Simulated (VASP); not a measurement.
# YRh2 (Fd-3m) in VASP: a series of runs, part 2 of 2

VASP 6.6.1.

### Step 3. Single point, r2SCAN (18.62 Å³/atom)

This run uses another cell than the first one, of 18.62 Å³/atom.

Contents of POSCAR:

```
YRh2
1.0
    0.0000000000      3.8226567039      3.8226567039
    3.8226567039      0.0000000000      3.8226567039
    3.8226567039      3.8226567039      0.0000000000
Y Rh
2 4
Direct
    0.5000000000      0.5000000000      0.5000000000
    0.7500000000      0.7500000000      0.7500000000
    0.1250000000      0.1250000000      0.1250000000
    0.6250000000      0.1250000000      0.1250000000
    0.1250000000      0.1250000000      0.6250000000
    0.1250000000      0.6250000000      0.1250000000
```

Contents of INCAR.step1:

```
SYSTEM = YRh2
  PREC = Accurate
  ENCUT = 520
  ISMEAR = 0
  SIGMA = 0.1
  LREAL = .False.
  LASPH = .True.
  NELM = 100
  NBANDS = 50
  GGA = PE
  ALGO = Normal
  EDIFF = 1E-4
  LWAVE = .True.
  LCHARG = .False.
```

Contents of INCAR.step2:

```
SYSTEM = YRh2
  PREC = Accurate
  ENCUT = 520
  EDIFF = 1E-6
  ISMEAR = 0
  SIGMA = 0.1
  LREAL = .False.
  LASPH = .True.
  NELM = 100
  ALGO = Normal
  ISIF = 2
  LWAVE = .False.
  LCHARG = .False.
  METAGGA = R2SCAN
  LMIXTAU = .True.
  NBANDS = 50
  ISTART = 1
```

Contents of KPOINTS:

```
Automatic mesh
0
Gamma
  8 8 8
  0 0 0
```

Potentials or basis: VASP PAW PBE potentials, release 64 (Y_sv, Rh_pv).

Command:

```console
> cat potpaw_PBE.64/Y_sv/POTCAR potpaw_PBE.64/Rh_pv/POTCAR > POTCAR
> cp INCAR.step1 INCAR
> mpirun -np 1 vasp_std > vasp.out
> cp INCAR.step2 INCAR
> mpirun -np 1 vasp_std > vasp.out
```

OUTCAR:

```text
SYSTEM = YRh2
   PREC = Accurate
   ENCUT = 520
   EDIFF = 1E-6
   ISMEAR = 0
   LREAL = .False.
   LASPH = .True.
   NELM = 100
   ISIF = 2
   METAGGA = R2SCAN
   ISTART = 1

 ion  position               nearest neighbor table
   1  0.500  0.500  0.500-   3 3.17   3 3.17   3 3.17   4 3.17   5 3.17   6 3.17   6 3.17   4 3.17
                             6 3.17   5 3.17   4 3.17   5 3.17   2 3.31   2 3.31   2 3.31   2 3.31
   2  0.750  0.750  0.750-   4 3.17   5 3.17   6 3.17   3 3.17   3 3.17   3 3.17   4 3.17   4 3.17
                             5 3.17   6 3.17   5 3.17   6 3.17   1 3.31   1 3.31   1 3.31   1 3.31
   3  0.125  0.125  0.125-   4 2.70   5 2.70   6 2.70   5 2.70   6 2.70   4 2.70   1 3.17   2 3.17
                             1 3.17   2 3.17   1 3.17   2 3.17
   4  0.625  0.125  0.125-   3 2.70   5 2.70   6 2.70   3 2.70   5 2.70   6 2.70   1 3.17   2 3.17
                             2 3.17   1 3.17   2 3.17   1 3.17
   5  0.125  0.125  0.625-   3 2.70   3 2.70   4 2.70   6 2.70   6 2.70   4 2.70   1 3.17   2 3.17
                             1 3.17   2 3.17   1 3.17   2 3.17
   6  0.125  0.625  0.125-   3 2.70   5 2.70   3 2.70   4 2.70   5 2.70   4 2.70   1 3.17   2 3.17
                             1 3.17   2 3.17   1 3.17   2 3.17

  LATTYP: Found a face centered cubic cell.
 ALAT       =     7.6453134078

  Lattice vectors:
[... 197 lines left out ...]
  band No.  band energies     occupation
      1     -40.4570      2.00000
      2     -40.1055      2.00000
      3     -40.1055      2.00000
      4     -40.1055      2.00000
      5     -39.9824      2.00000
      6     -39.9824      2.00000
[... 1261 lines left out ...]
     49      10.6160      0.00000
     50      10.9676      0.00000

 [... further k-points ...]

------------------------ aborting loop because EDIFF is reached ----------------------------------------

  FORCE on cell =-STRESS in cart. coord.  units (eV):
  Direction    XX          YY          ZZ          XY          YZ          ZX
  --------------------------------------------------------------------------------------
  -------------------------------------------------------------------------------------
  Total       -5.6704903     -5.6704903     -5.6704903      0.0000000      0.0000000     -0.0000000
  in kB      -81.3214862    -81.3214862    -81.3214862      0.0000000      0.0000000     -0.0000000
  external PRESSURE =     -81.3214862 kB  Pullay stress =       0.0000000 kB

 VOLUME and BASIS-vectors are now :
 -----------------------------------------------------------------------------
  energy-cutoff  :      520.00
  volume of cell :      111.72
      direct lattice vectors                 reciprocal lattice vectors
     0.000000000  3.822656704  3.822656704    -0.130799085  0.130799085  0.130799085
     3.822656704  0.000000000  3.822656704     0.130799085 -0.130799085  0.130799085
     3.822656704  3.822656704  0.000000000     0.130799085  0.130799085 -0.130799085

 POSITION                                       TOTAL-FORCE (eV/Angst)
 -----------------------------------------------------------------------------------
      3.82266      3.82266      3.82266         0.000000      0.000000     -0.000000
      5.73399      5.73399      5.73399        -0.000000     -0.000000      0.000000
      0.95566      0.95566      0.95566         0.000000     -0.000000      0.000000
      0.95566      2.86699      2.86699         0.000000     -0.000000      0.000000
      2.86699      2.86699      0.95566         0.000000     -0.000000      0.000000
      2.86699      0.95566      2.86699         0.000000     -0.000000      0.000000
 -----------------------------------------------------------------------------------
    total drift:                                0.000000     -0.000000      0.000000

  FREE ENERGIE OF THE ION-ELECTRON SYSTEM (eV)
  ---------------------------------------------------
  free  energy   TOTEN  =      -141.7006265024 eV

  energy  without entropy=     -141.6889773538  energy(sigma->0) =     -141.69480193
```

OUTCAR.step1:

```text
SYSTEM = YRh2
   PREC = Accurate
   ENCUT = 520
   ISMEAR = 0
   LREAL = .False.
   LASPH = .True.
   NELM = 100
[... 1515 lines left out ...]
      0.95566      2.86699      2.86699        -0.000000      0.000000     -0.000000
      2.86699      2.86699      0.95566        -0.000000      0.000000     -0.000000
      2.86699      0.95566      2.86699        -0.000000      0.000000     -0.000000
 -----------------------------------------------------------------------------------
    total drift:                                0.000000     -0.000000      0.000000

  FREE ENERGIE OF THE ION-ELECTRON SYSTEM (eV)
  ---------------------------------------------------
  free  energy   TOTEN  =       -46.2556289712 eV

  energy  without entropy=      -46.2429088823  energy(sigma->0) =      -46.24926893
```

OSZICAR.step1:

```text
N       E                     dE             d eps       ncg     rms          rms(c)
DAV:   1     0.885970107314E+03    0.88597E+03   -0.48575E+04  2932   0.177E+03
DAV:   2    -0.772316758795E+01   -0.89369E+03   -0.86805E+03  3136   0.533E+02
DAV:   3    -0.467506985629E+02   -0.39028E+02   -0.37887E+02  4180   0.102E+02
DAV:   4    -0.485411426324E+02   -0.17904E+01   -0.17767E+01  3902   0.153E+01
DAV:   5    -0.485817906435E+02   -0.40648E-01   -0.40636E-01  3646   0.233E+00    0.442E+01
DAV:   6    -0.466720401101E+02    0.19098E+01   -0.40952E+00  3044   0.118E+01    0.255E+01
DAV:   7    -0.467533932972E+02   -0.81353E-01   -0.38399E+00  3848   0.601E+00    0.185E+01
DAV:   8    -0.462894601311E+02    0.46393E+00   -0.18226E+00  3476   0.660E+00    0.569E+00
DAV:   9    -0.462574790233E+02    0.31981E-01   -0.32624E-01  3100   0.292E+00    0.173E+00
DAV:  10    -0.462554013002E+02    0.20777E-02   -0.24751E-02  3538   0.672E-01    0.257E-01
DAV:  11    -0.462556367622E+02   -0.23546E-03   -0.13619E-03  3080   0.185E-01    0.175E-01
DAV:  12    -0.462556289712E+02    0.77910E-05   -0.96752E-05  1900   0.530E-02
   1 F= -.46255629E+02 E0= -.46249269E+02  d E =-.127201E-01
```

Run time: 9.4 min. Hardware: 1 thread of Intel Xeon Platinum 8488C (Sapphire Rapids), shared host; peak memory 0.35 GiB.

What came out:

* Free energy: -141.7006 eV
* Pressure: -8.1 GPa
* Band gap on the k mesh: zero (bands 41 and 42 overlap by 1.04 eV)

Levels at points of the mesh, in eV from the Fermi level:
```csv
k point,band 37,band 38,band 39,band 40,band 41,band 42,band 43,band 44,band 45,band 46
"(0.00, 0.00, 0.00)",-0.72,-0.72,-0.34,-0.34,0.44,0.44,0.44,1.35,1.35,1.35
"(0.50, 0.00, 0.00)",-0.86,-0.82,-0.82,-0.45,-0.45,1.32,1.32,1.35,1.73,1.81
"(0.50, 0.50, 0.00)",-1.93,-1.93,-0.65,-0.65,-0.61,-0.61,0.65,0.65,2.35,2.35
```

Caveat: the cell stands under tension; the PAW data sets were made with another functional, which shifts forces and pressure a little.

### Step 4. Single point, r2SCAN

This run uses another cell than the first one, of 17.57 Å³/atom.

Edit POSCAR of step 3 so:

```diff
@@ -2,5 +2,5 @@
 1.0
-    0.0000000000      3.8226567039      3.8226567039
-    3.8226567039      0.0000000000      3.8226567039
-    3.8226567039      3.8226567039      0.0000000000
+    0.0000000000      3.7491257677      3.7491257677
+    3.7491257677      0.0000000000      3.7491257677
+    3.7491257677      3.7491257677      0.0000000000
 Y Rh
```

Contents of INCAR.step1:

```
SYSTEM = YRh2
ALGO = Normal
EDIFF = 1E-4
ENCUT = 520
GGA = PE
ISMEAR = 0
LASPH = .True.
LCHARG = .False.
LREAL = .False.
LWAVE = .True.
NBANDS = 50
NELM = 80
PREC = Accurate
SIGMA = 0.1
```

Contents of INCAR.step2:

```
SYSTEM = YRh2
ALGO = Normal
EDIFF = 1E-6
ENCUT = 520
ISIF = 2
ISMEAR = 0
ISTART = 1
LASPH = .True.
LCHARG = .False.
LMIXTAU = .True.
LREAL = .False.
LWAVE = .False.
METAGGA = R2SCAN
NBANDS = 50
NELM = 80
PREC = Accurate
SIGMA = 0.1
```

Contents of KPOINTS:

```
k-points
0
Gamma
  8 8 8
  0 0 0
```

Potentials or basis: VASP PAW PBE potentials, release 64 (Y_sv, Rh_pv).

Command:

```console
> cat potpaw_PBE.64/Y_sv/POTCAR potpaw_PBE.64/Rh_pv/POTCAR > POTCAR
> cp INCAR.step1 INCAR
> mpirun -np 1 vasp_std > vasp.out
> cp INCAR.step2 INCAR
> mpirun -np 1 vasp_std > vasp.out
```

OUTCAR:

```text
SYSTEM = YRh2
   EDIFF = 1E-6
   ENCUT = 520
   ISIF = 2
   ISMEAR = 0
   ISTART = 1
   LASPH = .True.
   LREAL = .False.
   METAGGA = R2SCAN
   NELM = 80
   PREC = Accurate

 ion  position               nearest neighbor table
   1  0.500  0.500  0.500-   3 3.11   3 3.11   3 3.11   4 3.11   5 3.11   6 3.11   6 3.11   4 3.11
                             6 3.11   5 3.11   4 3.11   5 3.11   2 3.25   2 3.25   2 3.25   2 3.25
   2  0.750  0.750  0.750-   4 3.11   5 3.11   6 3.11   3 3.11   3 3.11   3 3.11   4 3.11   4 3.11
                             5 3.11   6 3.11   5 3.11   6 3.11   1 3.25   1 3.25   1 3.25   1 3.25
   3  0.125  0.125  0.125-   4 2.65   5 2.65   6 2.65   5 2.65   6 2.65   4 2.65   1 3.11   2 3.11
                             1 3.11   2 3.11   1 3.11   2 3.11
   4  0.625  0.125  0.125-   3 2.65   5 2.65   6 2.65   3 2.65   5 2.65   6 2.65   1 3.11   2 3.11
                             2 3.11   1 3.11   2 3.11   1 3.11
   5  0.125  0.125  0.625-   3 2.65   3 2.65   4 2.65   6 2.65   6 2.65   4 2.65   1 3.11   2 3.11
                             1 3.11   2 3.11   1 3.11   2 3.11
   6  0.125  0.625  0.125-   3 2.65   5 2.65   3 2.65   4 2.65   5 2.65   4 2.65   1 3.11   2 3.11
                             1 3.11   2 3.11   1 3.11   2 3.11

  LATTYP: Found a face centered cubic cell.
 ALAT       =     7.4982515354

  Lattice vectors:

 A1 = (   0.0000000000,   3.7491257677,   3.7491257677)
 A2 = (   3.7491257677,   0.0000000000,   3.7491257677)
 A3 = (   3.7491257677,   3.7491257677,   0.0000000000)

Analysis of symmetry for initial positions (statically):
=====================================================================
 Subroutine PRICEL returns:
 Original cell was already a primitive cell.

 Routine SETGRP: Setting up the symmetry group for a
 face centered cubic supercell.

 Subroutine GETGRP returns: Found 48 space group operations
 (whereof 24 operations were pure point group operations)
 out of a pool of 48 trial point group operations.

The static configuration has the point symmetry T_d .
 The point group associated with its full space group is O_h .

Analysis of symmetry for dynamics (positions and initial velocities):
=====================================================================
 Subroutine PRICEL returns:
 Original cell was already a primitive cell.

 Routine SETGRP: Setting up the symmetry group for a
 face centered cubic supercell.

 Subroutine GETGRP returns: Found 48 space group operations
 (whereof 24 operations were pure point group operations)
 out of a pool of 48 trial point group operations.

The dynamic configuration has the point symmetry T_d .
 The point group associated with its full space group is O_h .

 Subroutine INISYM returns: Found 48 space group operations
 (whereof 24 operations are pure point group operations),
 and found     1 'primitive' translations

----------------------------------------------------------------------------------------

                                     Primitive cell

  volume of cell :     105.3950

  direct lattice vectors                    reciprocal lattice vectors
     0.000000000  3.749125768  3.749125768    -0.133364424  0.133364424  0.133364424
     3.749125768  0.000000000  3.749125768     0.133364424 -0.133364424  0.133364424
     3.749125768  3.749125768  0.000000000     0.133364424  0.133364424 -0.133364424
[... 52 lines left out ...]
  0.375000  0.000000  0.000000      8.000000
  0.500000  0.000000  0.000000      4.000000
  0.125000  0.125000  0.000000      6.000000
[... 16 lines left out ...]
  0.500000  0.250000  0.125000     48.000000
 -0.375000  0.250000  0.125000     24.000000
 [... further k-points ...]
   k-points           NKPTS =     29   k-points in BZ     NKDIM =     29   number of bands    NBANDS=     50
   number of dos      NEDOS =    301   number of ions     NIONS =      6
   total plane-waves  NPLWV =  64000
   dimension x,y,z NGX =    40 NGY =   40 NGZ =   40
   dimension x,y,z NGXF=    80 NGYF=   80 NGZF=   80
   ions per type =               2   4
   NGX,Y,Z   is equivalent  to a cutoff of  12.54, 12.54, 12.54 a.u.
   NGXF,Y,Z  is equivalent  to a cutoff of  25.08, 25.08, 25.08 a.u.
 SYSTEM =  YRh2
   PREC   = accura    normal or accurate (medium, high low for compatibility)
   ISTART =      1    job   : 0-new  1-cont  2-samecut
   ICHARG =      0    charge: 1-file 2-atom 10-const
   ISPIN  =      1    spin polarized calculation?
   LNONCOLLINEAR =      F non collinear calculations
   LSORBIT =      F    spin-orbit coupling
   LASPH  =      T    aspherical Exc in radial PAW
   ENCUT  =  520.0 eV  38.22 Ry    6.18 a.u.   9.86  9.86  9.86*2*pi/ulx,y,z
   NELM   =     80;   NELMIN=  2; NELMDL=  0     # of ELM steps
   EDIFF  = 0.1E-05   stopping-criterion for ELM
   LREAL  =      F    real-space projection
   EDIFFG = 0.1E-04   stopping-criterion for IOM
   NSW    =      0    number of steps for IOM
   IBRION =     -1    ionic relax: 0-MD 1-quasi-New 2-CG
   NFREE  =      0    steps in history (QN), initial steepest desc. (CG)
   ISIF   =      2    stress and relaxation
   ISYM   =      2    0-nonsym 1-usesym 2-fastsym
   POTIM  = 0.5000    time-step for ionic-motion
   TEBEG  =    0.0;   TEEND  =   0.0 temperature during run
   PSTRESS=    0.0 pullay stress
   NELECT =      82.0000    total number of electrons
   NUPDOWN=      -1.0000    fix difference up-down
   EMIN   =  10.00;   EMAX   =-10.00  energy-range for DOS
   EFERMI =   0.00;   METHOD = LEGACY
   ISMEAR =     0;   SIGMA  =   0.10  broadening in eV -4-tet -1-fermi 0-gaus
   EFERMI_NEDOS =   21; number of points for ismear=-14 and -15
   IALGO  =     38    algorithm
   IMIX   =      4    mixing-type and parameters
     AMIX     =   0.40;   BMIX     =  1.00
     AMIX_MAG =   1.60;   BMIX_MAG =  1.00
  volume/ion in A,a.u.               =      17.57       118.54
  Fermi-wavevector in a.u.,A,eV,Ry     =   1.505703  2.845367 30.846351  2.267143
  Thomas-Fermi vector in A             =   2.616517
   LORBIT       =      0    0 simple, 1 ext, 2 COOP (PROOUT), +10 PAW based schemes
   METAGGA = R2SCAN    functional components
   LHFCALC =     F    Hartree Fock is set to
   AEXX    =    0.0000 exact exchange contribution
   IVDW    =     0    specifies the selected vdW correction
   LEPSILON=     F    determine dielectric tensor
   LRPA    =     F    only Hartree local field effects (RPA)
 non-spin polarized calculation
 Gauss-broadening in eV      SIGMA  =   0.10
  energy-cutoff  :      520.00
  volume of cell :      105.40
 maximum number of plane-waves:      2874
   NGX = 19   NGY = 19   NGZ = 19

 number of electron      82.0000003 magnetization

 Free energy of the ion-electron system (eV)
  ---------------------------------------------------
  ext. energy  EPLUGINS =         0.00000000
  ---------------------------------------------------
  free energy    TOTEN  =      -141.85958579 eV

  energy without entropy =     -141.84970428  energy(sigma->0) =     -141.85464503

 E-fermi :   8.1510     XC(G=0): -13.2946

 val. band max:        8.1199956356   @ k =   0.2500   0.2500   0.0000
 cond. band min:       8.1753171412   @ k =   0.1250   0.1250   0.0000
 fundamental gap:      0.0553215056
 Fermi energy:         8.1510441477

 k-point     1 :       0.0000    0.0000    0.0000
  band No.  band energies     occupation
      1     -39.9915      2.00000
      2     -39.5775      2.00000
      3     -39.5775      2.00000
      4     -39.5775      2.00000
      5     -39.4372      2.00000
      6     -39.4372      2.00000
[... 1261 lines left out ...]
     49      11.4325      0.00000
     50      11.8148      0.00000

 [... further k-points ...]

------------------------ aborting loop because EDIFF is reached ----------------------------------------

  FORCE on cell =-STRESS in cart. coord.  units (eV):
  Direction    XX          YY          ZZ          XY          YZ          ZX
  --------------------------------------------------------------------------------------
  -------------------------------------------------------------------------------------
  Total        0.3096433      0.3096433      0.3096433      0.0000000     -0.0000000      0.0000000
  in kB        4.7070870      4.7070870      4.7070870      0.0000000     -0.0000000      0.0000000
  external PRESSURE =       4.7070870 kB  Pullay stress =       0.0000000 kB

 VOLUME and BASIS-vectors are now :
 -----------------------------------------------------------------------------
  energy-cutoff  :      520.00
  volume of cell :      105.40
      direct lattice vectors                 reciprocal lattice vectors
     0.000000000  3.749125768  3.749125768    -0.133364424  0.133364424  0.133364424
     3.749125768  0.000000000  3.749125768     0.133364424 -0.133364424  0.133364424
     3.749125768  3.749125768  0.000000000     0.133364424  0.133364424 -0.133364424

 POSITION                                       TOTAL-FORCE (eV/Angst)
 -----------------------------------------------------------------------------------
      3.74913      3.74913      3.74913         0.000000      0.000000      0.000000
      5.62369      5.62369      5.62369        -0.000000     -0.000000     -0.000000
      0.93728      0.93728      0.93728         0.000000     -0.000000      0.000000
      0.93728      2.81184      2.81184         0.000000     -0.000000      0.000000
      2.81184      2.81184      0.93728         0.000000     -0.000000      0.000000
      2.81184      0.93728      2.81184        -0.000000     -0.000000      0.000000
 -----------------------------------------------------------------------------------
    total drift:                                0.000000     -0.000000      0.000000

  FREE ENERGIE OF THE ION-ELECTRON SYSTEM (eV)
  ---------------------------------------------------
  free  energy   TOTEN  =      -141.8595857889 eV

  energy  without entropy=     -141.8497042800  energy(sigma->0) =     -141.85464503
```

Run time: 6.8 min. Hardware: 1 thread of Intel Xeon 6975P-C (Granite Rapids), shared host; peak memory 0.35 GiB.

Results:

```yaml
Free_energy: -141.8596 eV
Pressure: 0.5 GPa
Band_gap_on_the_k_mesh: zero (bands 41 and 42 overlap by 1.10 eV)
```

Levels at points of the mesh, in eV from the Fermi level:
```csv
k point,band 39,band 40,band 41,band 42,band 43,band 44
"(0.00, 0.00, 0.00)",-0.45,-0.45,0.45,0.45,0.45,1.50
"(0.50, 0.00, 0.00)",-0.89,-0.48,-0.48,1.31,1.31,1.50
"(0.50, 0.50, 0.00)",-0.70,-0.70,-0.65,-0.65,0.70,0.70
```

Caveat: the PAW data sets were made with another functional, which shifts forces and pressure a little.

### Step 5. Overview

```tsv
cell	gap on the mesh (eV)	pressure (GPa)
a = 5.355 Å, angles 60.0°, 6 atoms	none	-4.2
a = 5.406 Å, angles 60.0°, 6 atoms	none	-8.1
a = 5.302 Å, angles 60.0°, 6 atoms	none	0.5
```

Alike in all rows: task single point; level r2SCAN; potentials or basis VASP PAW PBE potentials, release 64 (Y_sv, Rh_pv); no spin polarisation; k mesh 8 × 8 × 8; cutoff (eV) 520; smearing gaussian 0.1 eV.

Caveats: the PAW data sets were made with another functional, which shifts forces and pressure a little; the cell stands under tension (at least some runs).

Absolute energies hang on the potentials; compare differences alone.

The gap in the log of VASP goes by the Fermi energy; the results here count the filled bands.